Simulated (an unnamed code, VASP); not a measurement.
# Cross-check of Al31Ga5N36 (Al0.87Ga0.13N, wurtzite) between VASP and the unnamed code, part 2 of 2

Aim: how closely do two programs agree when they are given the same cell, functional and k mesh? The cell is invented: As first built, before any earlier steps moved the atoms or strained the cell (in the runner's words): 3x3x2 conventional cells of the AlN type (72 atoms: 36 N, 31 Al, 5 Ga); Al/Ga share their sites, the best of 600 random draws by like-pair counts in two shells; start lattice by linear mixing of the end members' cells; atoms moved at random by 0.02 A. It may not be a known or stable phase. The structure shown is the start of the unnamed-code relaxation below; VASP solves that cell, so the two are compared at the walk's first step.

VASP 6.6.1 and the unnamed code.

So far: Starting point; the unnamed code: relaxation, r2SCAN.

## (3) VASP: single point, r2SCAN, start cell

Level of this step: r2SCAN; plane waves and PAW (N, Al, Ga_d); invented cell (VASP).

The same cell, functional and mesh now go to VASP, with its own data sets.

Lines of VASP's logs that name or quote its potential files are left out.

INCAR

```
SYSTEM = Al31Ga5N36
PREC = Accurate
ENCUT = 580
EDIFF = 1E-06
NELM = 120
ISMEAR = 0
SIGMA = 0.01
LREAL = Auto
ALGO = Normal
METAGGA = R2SCAN
LASPH = .TRUE.
NBANDS = 224
LORBIT = 11
LWAVE = .FALSE.
LCHARG = .FALSE.
ISIF = 2
GGA_COMPAT = .FALSE.
EFERMI = MIDGAP
LMIXTAU = .TRUE.
KPAR = 8
```

POSCAR

```
Al31Ga5N36
1.0
    9.3670700000      0.0002300000      0.0002000000
   -4.6833400000      8.1116200000      0.0001800000
    0.0002100000      0.0003500000     10.0333300000
N Al Ga
36 31 5
Direct
    0.1113503908      0.2218431752      0.1910071530
    0.2248245917      0.1080296290      0.4371166492
    0.1134084807      0.2197257563      0.6916485123
    0.2221596494      0.1107078312      0.9401301104
    0.1108545509      0.5560181741      0.1896058184
    0.2245654538      0.4494040964      0.4374095334
    0.1087677159      0.5580801756      0.6876259220
    0.2222000222      0.4445250059      0.9456158170
    0.1110075171      0.8882453122      0.1886530109
    0.2225908849      0.7780807248      0.4389584941
    0.1112386507      0.8888154520      0.6891946906
    0.2223638306      0.7776276713      0.9391015300
    0.4422778333      0.2169150483      0.1880903449
    0.5553752641      0.1105474181      0.4389040355
    0.4417839937      0.2167825122      0.6886519852
    0.5559130263      0.1108340246      0.9389972090
    0.4427224869      0.5584374029      0.1890509867
    0.5557907934      0.4440686931      0.4447884112
    0.4466923144      0.5603143158      0.6870012055
    0.5557278676      0.4443923033      0.9448217953
    0.4443951258      0.8887289677      0.1889154597
    0.5555570983      0.7781699239      0.4385830844
    0.4444507049      0.8886703942      0.6892378850
    0.5559033220      0.7779880506      0.9391746092
    0.7773827846      0.2224777244      0.1898377186
    0.8836524517      0.1083684414      0.4375520155
    0.7754121735      0.2246013639      0.6878279185
    0.8886312878      0.1108119658      0.9458776226
    0.7831733606      0.5581442379      0.1883066638
    0.8889273027      0.4443060705      0.4386820965
    0.7832462349      0.5581843003      0.6883400504
    0.8891560989      0.4441242041      0.9391938894
    0.7775321694      0.8879428189      0.1898257771
    0.8893582668      0.7778152597      0.4389452078
    0.7754487494      0.8838408321      0.6876466556
    0.8890825937      0.7779909387      0.9390084992
    0.1116871427      0.2216541063      0.0012296780
    0.2217770038      0.1095911959      0.2481564862
    0.2224670666      0.1089654333      0.7504124645
    0.1106313323      0.5560756723      0.0000276857
    0.2216757029      0.4448756476      0.2480408386
    0.1108838162      0.5563254024      0.4978185393
    0.1110323048      0.8883952743      0.9988227121
    0.2224095115      0.7779656591      0.2487026226
    0.1111929627      0.8880963177      0.4987793588
    0.2224188995      0.7784125489      0.7486961360
    0.4442761609      0.2209482359      0.9991071134
    0.5555028988      0.1100255027      0.2490468364
    0.4445119880      0.2207355701      0.4991335245
    0.5551380797      0.1100655814      0.7489905306
    0.4451834609      0.5567318853      0.0003200086
    0.4449382626      0.5568830055      0.4981108738
    0.4445734549      0.8887803164      0.9987363223
    0.5557286728      0.7787821684      0.2490547678
    0.4445326112      0.8887402569      0.4986132341
    0.5558089148      0.7787729144      0.7491878229
    0.7772076733      0.2226954916      0.0001100804
    0.8882016154      0.1105832075      0.2478740812
    0.7769676315      0.2223658212      0.4978710538
    0.7791882226      0.5561245639      0.9990047233
    0.8895901569      0.4443635462      0.2490441455
    0.7792221032      0.5560844980      0.4989813014
    0.8891922172      0.4447857864      0.7491572688
    0.7772697585      0.8874948769      0.0000981526
    0.8899371835      0.7784521681      0.2489683775
    0.7769818598      0.8876460001      0.4978491515
    0.8899027407      0.7780854132      0.7489220393
    0.1113036602      0.2218915797      0.4977846636
    0.2223055886      0.4459018021      0.7511240313
    0.5558605667      0.4441140907      0.2497484771
    0.5563305362      0.4442650985      0.7496722191
    0.8870882362      0.1098095210      0.7510370751
```

KPOINTS

```
Automatic mesh
0
Gamma
2 2 2
0 0 0
```

The projector-augmented-wave data sets are N, Al and Ga_d (PBE family, release 64).

Run with:

```console
> mpirun -np 8 vasp_std
```

Numbers of over 12 decimals in the logs are rounded to 6 here.

Output:

```text
[banner, memory and clock lines left out]
running    8 mpi-ranks, on    1 nodes
[...]
|                                                                             |
|           W    W    AA    RRRRR   N    N  II  N    N   GGGG   !!!           |
|           W    W   A  A   R    R  NN   N  II  NN   N  G    G  !!!           |
|           W    W  A    A  R    R  N N  N  II  N N  N  G       !!!           |
|           W WW W  AAAAAA  RRRRR   N  N N  II  N  N N  G  GGG   !            |
|           WW  WW  A    A  R   R   N   NN  II  N   NN  G    G                |
|           W    W  A    A  R    R  N    N  II  N    N   GGGG   !!!           |
|                                                                             |
|     For optimal performance we recommend to set                             |
|       NCORE = 2 up to number-of-cores-per-socket                            |
|     NCORE specifies how many cores store one orbital (NPAR=cpu/NCORE).      |
|     This setting can greatly improve the performance of VASP for DFT.       |
[...]
|               ----> ADVICE to this user running VASP <----                  |
|                                                                             |
|     You enforced a specific xc type in the INCAR file but a different       |
|     [... a line on the potential file left out ...]
|     I HOPE YOU KNOW WHAT YOU ARE DOING!                                     |
|                                                                             |

 LDA part: xc-table for (None), standard interpolation
 POSCAR, INCAR and KPOINTS ok, starting setup
[...]
entering main loop
       N       E                     dE             d eps       ncg     rms          rms(c)
DAV:   1     0.393722189964E+04    0.39372E+04   -0.14307E+05  3584   0.189E+03
DAV:   2     0.150605721593E+03   -0.37866E+04   -0.35028E+04  3888   0.511E+02
DAV:   3    -0.773947705843E+03   -0.92455E+03   -0.86998E+03  4712   0.219E+02
DAV:   4    -0.859999967741E+03   -0.86052E+02   -0.84953E+02  4864   0.696E+01
[...]
DAV:  30    -0.705430628071E+03   -0.19778E-04   -0.35274E-05  6376   0.455E-02    0.704E-03
DAV:  31    -0.705430629439E+03   -0.13683E-05   -0.21599E-05  4040   0.155E-02    0.425E-03
DAV:  32    -0.705430628531E+03    0.90852E-06   -0.34150E-06  2720   0.893E-03
   1 F= -.70543063E+03 E0= -.70543063E+03  d E =0.000000E+00
```

Hardware: 8 MPI ranks of Intel Xeon Platinum 8259CL at 2.50GHz (Skylake/Cascade Lake), shared host.

From OUTCAR (step 3):

```text
 POSITION                                       TOTAL-FORCE (eV/Angst)
 -----------------------------------------------------------------------------------
      0.00410      1.79960      1.91650         0.002977     -0.001745     -0.011669
      1.60010      0.87650      4.38580         0.115545     -0.067183     -0.052497
      0.03340      1.78260      6.93960         0.132067     -0.079461      0.055500
      1.56270      0.89840      9.43270         0.006283     -0.001539     -0.007440
     -1.56560      4.51030      1.90250        -0.003142     -0.005637     -0.013584
     -0.00110      3.64560      4.38880         0.000237      0.134509     -0.048809
     -1.59470      4.52720      6.89930        -0.116572      0.061070     -0.040656
     -0.00030      3.60620      9.48780         0.003786      0.002886      0.123527
     -3.12010      7.20520      1.89300        -0.005144      0.004816     -0.014684
     -1.55890      6.31170      4.40440        -0.004781     -0.000922     -0.010175
     -3.12050      7.21000      6.91510        -0.000471      0.006424      0.009210
     -1.55880      6.30820      9.42250        -0.000022     -0.000273     -0.003603
      3.12700      1.75970      1.88730         0.001147     -0.136474     -0.060829
      4.68460      0.89700      4.40380         0.000932      0.007543     -0.013393
[...]
-----------------------------------------------------------------------------------
    total drift:                               -0.001921      0.000924     -0.265119

  FREE ENERGIE OF THE ION-ELECTRON SYSTEM (eV)
  ---------------------------------------------------
  free  energy   TOTEN  =      -705.4306285306 eV

  energy  without entropy=     -705.4306285306  energy(sigma->0) =     -705.43062853
```

The run ends at a pressure of -1.10 GPa, with forces up to 0.17 eV/Å.

## (4) Differences

Known differences besides the potentials themselves: VASP keeps PBE cores, the unnamed code makes them for the functional; fixed occupations in the unnamed code, narrow Gaussian smearing in VASP; the cutoff is 500 eV in the unnamed code and 580 eV in VASP (PREC = Accurate, projectors in real space). Total energies have different zeros and are not compared.

Forces on 7 of the 72 atoms, those with the largest forces and the largest differences (eV/Å; atoms numbered as in POSCAR):

```
atom         unnamed x, y, z            VASP x, y, z
  N3    0.061, -0.039, 0.021    0.132, -0.079, 0.056
 N13   0.001, -0.064, -0.037   0.001, -0.136, -0.061
 N15   0.000, -0.070, -0.014  -0.001, -0.143, -0.038
 N17   -0.051, 0.035, -0.037   -0.115, 0.073, -0.061
 N19   -0.005, 0.070, -0.039   -0.006, 0.148, -0.087
 N26  -0.055, -0.035, -0.024  -0.119, -0.070, -0.045
 N29    0.057, 0.032, -0.032    0.120, 0.068, -0.054
```

The forces differ by 22 meV/Å r.m.s., which is 53.0 % of the r.m.s. force of 0.041 eV/Å (both taken over all components).

## (5) Outcome

| Quantity | Value |
| --- | --- |
| r.m.s. force difference (single point, r2SCAN, start cell) | 22 meV/Å |

**Reading.** The r.m.s. force difference is 22 meV/Å (single point, r2SCAN, start cell), beyond the 12 meV/Å picked in this series as the mark of a large difference. What causes the difference of the single point, r2SCAN, start cell pair stays open here. VASP runs on this material, other cells and data sets included, that failed, so that no pair exists: single point, r2SCAN (timeout). How closely two codes agree says nothing of how well the functional describes the real material.

[Lines on the potential files, build, host, timing and source positions are cut from VASP's logs without a mark.]

[Logs are printed without paths, hosts, clocks, repeated set-up lines and the standing remarks that a program may print on its own settings, such as how far it seeks lower states.]

[Hosts, paths, dates, database ids (printed as entryN), source tags and the programs' standing remarks are cut or masked in the printed files.]

[VASP runs that did not converge can be left out without a line of their own.]
